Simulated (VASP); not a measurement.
**Which magnetic order does CaRhO3 take?**

Is CaRhO3 a ferromagnet or an antiferromagnet at this level? The start is a computed cell from the Materials Project.

Main program and level: VASP 6.6.1; PBE, DFT+U (Rh d 2 eV), spin-polarised, from parallel moments; plane waves and PAW (Ca_sv, Rh_pv, O), in the first sound run; inputs show where later runs differ.

Report form: the programs' logs are mostly left out.

### Step 1. Set-up

It takes space group Cmcm (No. 63, orthorhombic). Conventional cell: a = 3.113 Å, b = 9.802 Å, c = 7.298 Å, α = 90.00°, β = 90.00°, γ = 90.00°. Ca has 8 O at 2.31 to 2.51 Å nearest. Nearest to Rh lie 6 O at 1.97 to 2.03 Å. Nearest to O lie 2 Rh at 1.97 Å and 2 Ca at 2.31 Å. Nearest to O lie 2 Rh at 2.03 Å and 3 Ca at 2.44 to 2.51 Å. Farther neighbours and most contacts between anions are not listed.

### Step 2. Magnetic order, 10 atoms, start order ferro

Each run starts from other signs of the moments at the same geometry and cutoff; gentle mixing helps it keep them. Any wave vector in a name is a fraction of the reciprocal vectors of the first cell as typed.

INCAR reads:

```
SYSTEM = CaRhO3
PREC = Normal
ENCUT = 480
EDIFF = 1E-06
NELM = 150
ISMEAR = -1
SIGMA = 0.05
LREAL = .FALSE.
ALGO = Normal
GGA = PE
NBANDS = 53
ISPIN = 2
MAGMOM = 0 0 1 1 0 0 0 0 0 0
LDAU = .TRUE.
LDAUTYPE = 2
LDAUL = -1 2 -1
LDAUU = 0 2 0
LDAUJ = 0 0 0
LDAUPRINT = 1
LASPH = .TRUE.
LMAXMIX = 4
LORBIT = 11
LWAVE = .FALSE.
LCHARG = .TRUE.
KPAR = 4
AMIX = 0.2
BMIX = 1E-04
AMIX_MAG = 0.8
BMIX_MAG = 1E-04
```

POSCAR reads:

```
CaRhO3
1.0
    1.5565709103     -4.9009609359      0.0000000000
    1.5565709103      4.9009609359      0.0000000000
    0.0000000000      0.0000000000      7.2975860801
Ca Rh O
2 2 6
Direct
    0.7498370300      0.2501629700      0.2500000000
    0.2501629700      0.7498370300      0.7500000000
    0.0000000000      0.0000000000      0.5000000000
    0.0000000000      0.0000000000      0.0000000000
    0.0755089500      0.9244910500      0.2500000000
    0.9244910500      0.0755089500      0.7500000000
    0.3734113300      0.6265886700      0.4478044100
    0.6265886700      0.3734113300      0.5521955900
    0.3734113300      0.6265886700      0.0521955900
    0.6265886700      0.3734113300      0.9478044100
```

KPOINTS reads:

```
Automatic mesh
0
Gamma
8 8 4
0 0 0
```

Potentials, in the order of the species: Ca_sv, Rh_pv and O (PBE family, release 64).

The run is started by

```console
$ mpirun -np 4 vasp_std
```

Run time: 4 min. Hardware: 4 MPI ranks of AMD EPYC 7R43, shared host; peak memory 2.1 GiB.

The magnetic state follows from one typed start and may not be the lowest.

This step gave:

- electronic cycles: 19
- electrons: 86
- free energy (TOTEN): -61.7942 eV
- energy at zero smearing: -61.7802 eV
- Fermi energy: 5.411 eV
- moment of the cell, from the last line of the log: 1.999 μB
- metallic: yes

Spin moment in the PAW sphere by atom:

| atom | spin moment in the PAW sphere (μB) |
| --- | --- |
| Ca1 | 0.007 |
| Ca2 | 0.007 |
| Rh3 | 0.572 |
| Rh4 | 0.572 |
| O5 | 0.158 |
| O6 | 0.158 |
| O7 | 0.096 |
| O8 | 0.096 |
| O9 | 0.096 |
| O10 | 0.096 |

Force by atom:

| atom | x (eV/Å) | y (eV/Å) | z (eV/Å) | size |
| --- | --- | --- | --- | --- |
| Ca1 | 0.000 | -0.015 | 0.000 | 0.015 |
| Ca2 | 0.000 | 0.015 | 0.000 | 0.015 |
| Rh3 | 0.000 | 0.000 | 0.000 | 0.000 |
| Rh4 | 0.000 | 0.000 | 0.000 | 0.000 |
| O5 | 0.000 | -0.090 | 0.000 | 0.090 |
| O6 | 0.000 | 0.090 | 0.000 | 0.090 |
| O7 | 0.000 | 0.180 | -0.039 | 0.185 |
| O8 | 0.000 | -0.180 | 0.039 | 0.185 |
| O9 | 0.000 | 0.180 | 0.039 | 0.185 |
| O10 | 0.000 | -0.180 | -0.039 | 0.185 |

Spin density in the bc plane of the conventional cell at fractional x = 0.500, with atoms of Ca and Rh and O within 0.2 Å of it.

Ten even steps from '_' (-0.01 e/Å³) to '@' (0.44 e/Å³), each cell a mean:
```
______----______________::**##..______________..::______
____::++::________________..::..________________________
____..::..______________________________________________
________________________________________________________
______________________::--______________________________
______________________..::______________________________
______..________________________________________________
____..==::______________________________________________
____..==::______________..--==..________________________
______====..____________..##@@::______________::==..____
______....________________++%%==..____________::==..____
__________________________::..__________________====____
________________________________________________::::____
________________________________________________________
______________________________::==..____________________
______________________________..::______________________
________________________________________________________
________________________________________________----____
__________________________--==::________________==--____
______----..______________**@@==______________::++..____
```
Columns run along b (9.8 Å), rows up along c (7.3 Å), edges of the conventional cell, whose origin can differ from the input's. Atoms in or near the plane, at fractional coordinates: Ca at (0.75, 0.75), Ca at (0.25, 0.25), Rh at (0.50, 0.00), Rh at (0.50, 0.50), O at (0.42, 0.75), O at (0.58, 0.25), O at (0.13, 0.95), O at (0.87, 0.05), O at (0.13, 0.55), O at (0.87, 0.45).

Valence density in the bc plane of the conventional cell at fractional x = 0.500, with atoms of Ca and Rh and O within 0.2 Å of it. It is the smooth field of the valence electrons, not physical close to the nuclei.

Ten even steps from '_' (0.0 e/Å³) to '@' (9.1 e/Å³), each cell a mean:
```
____--##**::____________==##%%**..____________......____
____--**++..____________..--==::________________________
____..::..______________..________________..____________
____________________..----..__________..--==::__________
____________________::**##--__________::++**==..________
____________________..++++::__________::++++--..________
______________________......____________::::..__________
____..----..______________......________________________
____--##**::____________::++**==..______________________
____::**++..__________..==@@@@##::____________..--::____
______....______________==%%%%**::____________==##++..__
________________________..----::______________--**==..__
______________..______________..______________..::..____
__________..--==::__________..::--::____________________
__________::++**==..________..++##==..__________________
__________::++++--..________..==**--____________________
____________::::..____________......____________________
__________________________......______________::==::____
________________________::****--..____________==##++..__
____..--::..__________..==@@@@##::____________--**==..__
```
Columns run along b (9.8 Å), rows up along c (7.3 Å), edges of the conventional cell, whose origin can differ from the input's. Atoms in or near the plane, at fractional coordinates: Ca at (0.75, 0.75), Ca at (0.25, 0.25), Rh at (0.50, 0.00), Rh at (0.50, 0.50), O at (0.42, 0.75), O at (0.58, 0.25), O at (0.13, 0.95), O at (0.87, 0.05), O at (0.13, 0.55), O at (0.87, 0.45).

The largest moment at the end is 0.57 μB, and the moments of the cell sum to 2.00 μB.

### Step 3. Magnetic order, 10 atoms, start order antiferro

This step: PBE, DFT+U (Rh d 2 eV), spin-polarised, from moments of both signs; plane waves and PAW (Ca_sv, Rh_pv, O) (VASP 6.6.1).

Edit INCAR of step 2 so:

```diff
@@ -12,3 +12,3 @@
 ISPIN = 2
-MAGMOM = 0 0 1 1 0 0 0 0 0 0
+MAGMOM = 0 0 1 -1 0 0 0 0 0 0
 LDAU = .TRUE.
```

POSCAR is that of step 2.

KPOINTS is that of step 2.

The run is started by

```console
$ mpirun -np 4 vasp_std
```

The job ended after 3 min (4 MPI ranks; peak memory 2 GiB).

Numbers from this step:

| Quantity | Value |
| --- | --- |
| electronic cycles | 17 |
| free energy (TOTEN) | -61.7320 eV |
| energy at zero smearing | -61.7192 eV |
| Fermi energy | 5.414 eV |

Spin moment in the PAW sphere by atom:

| atom | spin moment in the PAW sphere (μB) |
| --- | --- |
| Ca1 | 0.000 |
| Ca2 | 0.000 |
| Rh3 | 0.556 |
| Rh4 | -0.556 |
| O5 | 0.000 |
| O6 | 0.000 |
| O7 | 0.065 |
| O8 | 0.065 |
| O9 | -0.065 |
| O10 | -0.065 |

Force by atom:

| atom | x (eV/Å) | y (eV/Å) | z (eV/Å) | size |
| --- | --- | --- | --- | --- |
| Ca1 | 0.000 | -0.109 | 0.000 | 0.109 |
| Ca2 | 0.000 | 0.109 | 0.000 | 0.109 |
| Rh3 | 0.000 | 0.000 | 0.000 | 0.000 |
| Rh4 | 0.000 | 0.000 | 0.000 | 0.000 |
| O5 | 0.000 | 0.046 | 0.000 | 0.046 |
| O6 | 0.000 | -0.046 | 0.000 | 0.046 |
| O7 | 0.000 | 0.248 | 0.012 | 0.249 |
| O8 | 0.000 | -0.248 | -0.012 | 0.249 |
| O9 | 0.000 | 0.248 | -0.012 | 0.249 |
| O10 | 0.000 | -0.248 | 0.012 | 0.249 |

Spin density in the bc plane of the conventional cell at fractional x = 0.500, with atoms of Ca and Rh and O within 0.2 Å of it.

Values in e/Å³, 11 rows by 16 columns, each cell a mean:
```
 0.00  0.05  0.10  0.00  0.00  0.00  0.00  0.11  0.15  0.00  0.00  0.00  0.00  0.03  0.02  0.00
 0.00  0.04  0.04  0.00  0.00  0.00  0.00  0.00  0.00  0.00  0.00  0.00  0.00  0.00  0.00  0.00
 0.00  0.00  0.00  0.00  0.00  0.00  0.00  0.00  0.00  0.00  0.00  0.00  0.00  0.00  0.00  0.00
 0.00 -0.02 -0.02  0.00  0.00  0.00  0.00  0.00  0.00  0.00  0.00  0.00  0.00  0.00  0.00  0.00
 0.00 -0.06 -0.08  0.00  0.00  0.00  0.00 -0.06 -0.08  0.00  0.00  0.00  0.00 -0.02 -0.01  0.00
 0.00 -0.02 -0.11 -0.01  0.00  0.00  0.00 -0.15 -0.28 -0.01  0.00  0.00 -0.01 -0.09 -0.06  0.00
 0.00  0.00 -0.01  0.00  0.00  0.00  0.00 -0.02 -0.04  0.00  0.00  0.00  0.00 -0.03 -0.11  0.00
 0.00  0.00  0.00  0.00  0.00  0.00  0.00  0.00  0.00  0.00  0.00  0.00  0.00 -0.01 -0.01  0.00
 0.00  0.00  0.00  0.00  0.00  0.00  0.00  0.00  0.00  0.00  0.00  0.00  0.00  0.00  0.01  0.00
 0.00  0.00  0.00  0.00  0.00  0.00  0.00  0.01  0.01  0.00  0.00  0.00  0.00  0.03  0.09  0.00
 0.00  0.01  0.08  0.01  0.00  0.00  0.00  0.11  0.25  0.01  0.00  0.00  0.00  0.08  0.07  0.00
```
Columns run along b (9.8 Å), rows up along c (7.3 Å), edges of the conventional cell, whose origin can differ from the input's. Atoms in or near the plane, at fractional coordinates: Ca at (0.75, 0.75), Ca at (0.25, 0.25), Rh at (0.50, 0.00), Rh at (0.50, 0.50), O at (0.42, 0.75), O at (0.58, 0.25), O at (0.13, 0.95), O at (0.87, 0.05), O at (0.13, 0.55), O at (0.87, 0.45).

Valence density in the bc plane of the conventional cell at fractional x = 0.500, with atoms of Ca and Rh and O within 0.2 Å of it. It is the smooth field of the valence electrons, not physical close to the nuclei.

Values in e/Å³, 11 rows by 16 columns, each cell a mean:
```
0.4 3.8 5.8 0.8 0.1 0.1 0.7 4.4 5.8 1.4 0.1 0.1 0.2 0.7 0.8 0.3
0.2 0.9 1.4 0.3 0.1 0.2 1.0 1.2 0.7 0.2 0.2 1.1 1.5 0.3 0.1 0.1
0.0 0.1 0.1 0.1 0.1 0.7 5.1 4.3 0.4 0.1 0.5 4.2 5.3 1.1 0.1 0.0
0.1 0.5 0.7 0.2 0.1 0.3 1.9 1.8 0.4 0.1 0.2 2.0 2.5 0.5 0.1 0.1
0.4 3.4 5.1 0.8 0.1 0.1 0.5 2.9 4.1 1.0 0.1 0.1 0.2 0.4 0.4 0.2
0.3 2.0 3.0 0.5 0.1 0.1 1.0 6.6 7.9 2.1 0.2 0.1 0.3 3.3 4.0 0.7
0.1 0.2 0.3 0.3 0.3 0.1 0.3 2.0 2.2 0.7 0.2 0.1 0.3 2.9 3.6 0.6
0.0 0.1 0.3 2.9 3.7 0.7 0.1 0.3 1.8 3.7 0.9 0.1 0.1 0.3 0.3 0.1
0.0 0.1 0.4 3.7 4.7 1.0 0.1 0.2 2.4 5.1 1.2 0.1 0.1 0.2 0.2 0.1
0.1 0.1 0.2 0.6 0.7 0.2 0.2 1.0 1.3 0.8 0.2 0.1 0.2 1.9 2.3 0.4
0.3 1.2 1.8 0.4 0.1 0.1 0.9 6.0 7.0 1.8 0.1 0.1 0.4 4.1 5.0 0.8
```
Columns run along b (9.8 Å), rows up along c (7.3 Å), edges of the conventional cell, whose origin can differ from the input's. Atoms in or near the plane, at fractional coordinates: Ca at (0.75, 0.75), Ca at (0.25, 0.25), Rh at (0.50, 0.00), Rh at (0.50, 0.50), O at (0.42, 0.75), O at (0.58, 0.25), O at (0.13, 0.95), O at (0.87, 0.05), O at (0.13, 0.55), O at (0.87, 0.45).

The largest moment at the end is 0.56 μB, and the moments of the cell sum to 0.00 μB.

### Step 4. Magnetic order, 20 atoms, start order antiferro q=(1/2,1/2,0)

System of this step: CaRhO3. Symmetry: Cmcm, No. 63, orthorhombic system. The conventional cell has a = 3.113 Å, b = 9.802 Å, c = 7.298 Å, α = 90.00°, β = 90.00°, γ = 90.00°. Nearest to Ca lie 8 O at 2.31 to 2.51 Å. Nearest to Rh lie 6 O at 1.97 to 2.03 Å. Nearest to O lie 2 Rh at 1.97 Å and 2 Ca at 2.31 Å. Nearest to O lie 2 Rh at 2.03 Å and 3 Ca at 2.44 to 2.51 Å. Farther neighbours and most contacts between anions are not listed.

Edit INCAR of step 3 so:

```diff
@@ -7,8 +7,8 @@
 SIGMA = 0.05
-LREAL = .FALSE.
+LREAL = Auto
 ALGO = Normal
 GGA = PE
-NBANDS = 53
+NBANDS = 106
 ISPIN = 2
-MAGMOM = 0 0 1 -1 0 0 0 0 0 0
+MAGMOM = 0 0 0 0 1 -1 1 -1 0 0 0 0 0 0 0 0 0 0 0 0
 LDAU = .TRUE.
@@ -23,3 +23,3 @@
 LWAVE = .FALSE.
-LCHARG = .TRUE.
+LCHARG = .FALSE.
 KPAR = 4
```

POSCAR reads:

```
CaRhO3
1.0
    3.1131418206     -9.8019218718      0.0000000000
    3.1131418206      0.0000000000      0.0000000000
    0.0000000000      0.0000000000      7.2975860801
Ca Rh O
4 4 12
Direct
    0.2498370300      0.2501629700      0.2500000000
    0.7498370300      0.2501629700      0.2500000000
    0.7501629700      0.7498370300      0.7500000000
    0.2501629700      0.7498370300      0.7500000000
    0.0000000000      0.0000000000      0.5000000000
    0.5000000000      0.0000000000      0.5000000000
    0.0000000000      0.0000000000      0.0000000000
    0.5000000000      0.0000000000      0.0000000000
    0.5755089500      0.9244910500      0.2500000000
    0.0755089500      0.9244910500      0.2500000000
    0.4244910500      0.0755089500      0.7500000000
    0.9244910500      0.0755089500      0.7500000000
    0.8734113300      0.6265886700      0.4478044100
    0.3734113300      0.6265886700      0.4478044100
    0.1265886700      0.3734113300      0.5521955900
    0.6265886700      0.3734113300      0.5521955900
    0.8734113300      0.6265886700      0.0521955900
    0.3734113300      0.6265886700      0.0521955900
    0.1265886700      0.3734113300      0.9478044100
    0.6265886700      0.3734113300      0.9478044100
```

KPOINTS reads:

```
Automatic mesh
0
Gamma
4 8 4
0 0 0
```

The run is started by

```console
$ mpirun -np 4 vasp_std
```

It took 8.2 min on 4 MPI ranks; peak memory 3.6 GiB; 33 min of CPU time.

The largest moment at the end is 0.57 μB, and the moments of the cell sum to 0.00 μB.

### Step 5. Magnetic order, 20 atoms, start order antiferro q=(1/2,1/2,1/2)

INCAR is that of step 4.

POSCAR reads:

```
CaRhO3
1.0
    3.1131418206     -9.8019218718      0.0000000000
    3.1131418206      0.0000000000      0.0000000000
    1.5565709103     -4.9009609359      7.2975860801
Ca Rh O
4 4 12
Direct
    0.1248370300      0.2501629700      0.2500000000
    0.6248370300      0.2501629700      0.2500000000
    0.3751629700      0.7498370300      0.7500000000
    0.8751629700      0.7498370300      0.7500000000
    0.7500000000      0.0000000000      0.5000000000
    0.2500000000      0.0000000000      0.5000000000
    0.0000000000      0.0000000000      0.0000000000
    0.5000000000      0.0000000000      0.0000000000
    0.4505089500      0.9244910500      0.2500000000
    0.9505089500      0.9244910500      0.2500000000
    0.0494910500      0.0755089500      0.7500000000
    0.5494910500      0.0755089500      0.7500000000
    0.6495091250      0.6265886700      0.4478044100
    0.1495091250      0.6265886700      0.4478044100
    0.8504908750      0.3734113300      0.5521955900
    0.3504908750      0.3734113300      0.5521955900
    0.8473135350      0.6265886700      0.0521955900
    0.3473135350      0.6265886700      0.0521955900
    0.6526864650      0.3734113300      0.9478044100
    0.1526864650      0.3734113300      0.9478044100
```

KPOINTS reads:

```
Automatic mesh
0
Gamma
8 8 8
0 0 0
```

The run is started by

```console
$ mpirun -np 4 vasp_std
```

Wall time 20 min (4 MPI ranks); peak memory 7.7 GiB.

The largest moment at the end is 0.55 μB, and the moments of the cell sum to 0.00 μB.

### Step 6. Magnetic order, 20 atoms, start order antiferro q=(0,0,1/2)

INCAR is that of step 5.

POSCAR reads:

```
CaRhO3
1.0
    1.5565709103     -4.9009609359      0.0000000000
    1.5565709103      4.9009609359      0.0000000000
    0.0000000000      0.0000000000     14.5951721602
Ca Rh O
4 4 12
Direct
    0.7498370300      0.2501629700      0.1250000000
    0.7498370300      0.2501629700      0.6250000000
    0.2501629700      0.7498370300      0.3750000000
    0.2501629700      0.7498370300      0.8750000000
    0.0000000000      0.0000000000      0.2500000000
    0.0000000000      0.0000000000      0.7500000000
    0.0000000000      0.0000000000      0.0000000000
    0.0000000000      0.0000000000      0.5000000000
    0.0755089500      0.9244910500      0.1250000000
    0.0755089500      0.9244910500      0.6250000000
    0.9244910500      0.0755089500      0.3750000000
    0.9244910500      0.0755089500      0.8750000000
    0.3734113300      0.6265886700      0.2239022050
    0.3734113300      0.6265886700      0.7239022050
    0.6265886700      0.3734113300      0.2760977950
    0.6265886700      0.3734113300      0.7760977950
    0.3734113300      0.6265886700      0.0260977950
    0.3734113300      0.6265886700      0.5260977950
    0.6265886700      0.3734113300      0.4739022050
    0.6265886700      0.3734113300      0.9739022050
```

KPOINTS reads:

```
Automatic mesh
0
Gamma
8 8 2
0 0 0
```

The run is started by

```console
$ mpirun -np 4 vasp_std
```

Run time: 12 min. Hardware: 4 MPI ranks; peak memory 4.1 GiB; 50 min of CPU time.

Spin moment in the PAW sphere by atom:

| atom | spin moment in the PAW sphere (μB) |
| --- | --- |
| Ca1 | 0.006 |
| Ca2 | -0.006 |
| Ca3 | 0.000 |
| Ca4 | 0.000 |
| Rh5 | 0.555 |
| Rh6 | -0.555 |
| Rh7 | 0.555 |
| Rh8 | -0.555 |
| O9 | 0.154 |
| O10 | -0.154 |
| O11 | 0.000 |
| O12 | 0.000 |
| O13 | 0.099 |
| O14 | -0.099 |
| O15 | 0.076 |
| O16 | -0.076 |
| O17 | 0.099 |
| O18 | -0.099 |
| O19 | -0.076 |
| O20 | 0.076 |

The largest moment at the end is 0.56 μB, and the moments of the cell sum to 0.00 μB.

### Step 7. Summary

This step: collinear magnetic orders, PBE, DFT+U (Rh d 2 eV); plane waves and PAW (VASP 6.6.1).

Derived from the runs above.

This step gave:

```yaml
mean_moment_in_the_lowest_run: 0.572 μB
```

Orders, by row:

| order | signs | energy above the lowest (meV/magnetic atom) | total moment (μB) | mean moment on carriers (μB) | gap on the mesh (eV) | signs at the end, of the atoms given a moment |
| --- | --- | --- | --- | --- | --- | --- |
| ferro | ++ | 0 | 1.999 | 0.572 | 0 | ++ |
| antiferro | +- | 30.48 | 0 | 0.556 | 0 | +- |
| antiferro q=(1/2,1/2,0) | +-+- | 1.46 | 0 | 0.57 | 0 | +-+- |
| antiferro q=(1/2,1/2,1/2) | +-+- | 8.16 | 0 | 0.553 | 0 | +-+- |
| antiferro q=(0,0,1/2) | +-+- | 7.79 | 0 | 0.555 | 0 | +-+- |

### Step 8. Results

| Item | Value |
| --- | --- |
| lowest order | fm |
| mean moment in the lowest run | 0.572 μB |

**Reading.** The lowest run started as ferro and holds 0.57 μB on average over the atoms that were given a moment; the next state, from antiferro q=(1/2,1/2,0), lies 1.5 meV a magnetic atom higher. It ends with the signs ++ and a net moment of 2.00 μB a cell: all moments parallel. The cell was not relaxed for each state; their pressures run from 4.0 to 4.2 GPa, which can move the order. On this k mesh the moments and energy differences of a metal are not converged, and no denser mesh was tried, so the order found is tentative. Only these collinear orders were tried, and their comparison leaves spin-orbit coupling out.

[Lines on the potential files, build, host, timing and source positions are cut from VASP's logs without a mark.]

[Logs are printed without paths, hosts, clocks, repeated set-up lines and the standing remarks that a program may print on its own settings, such as how far it seeks lower states.]

[Hosts, paths, dates, database ids (printed as entryN), source tags and the programs' standing remarks are cut or masked in the printed files.]

[Runs that stopped without an error message from VASP are left out.]

[In band tables of VASP the shares of atoms and orbitals are scaled to a sum of 1 inside the atoms' spheres.]
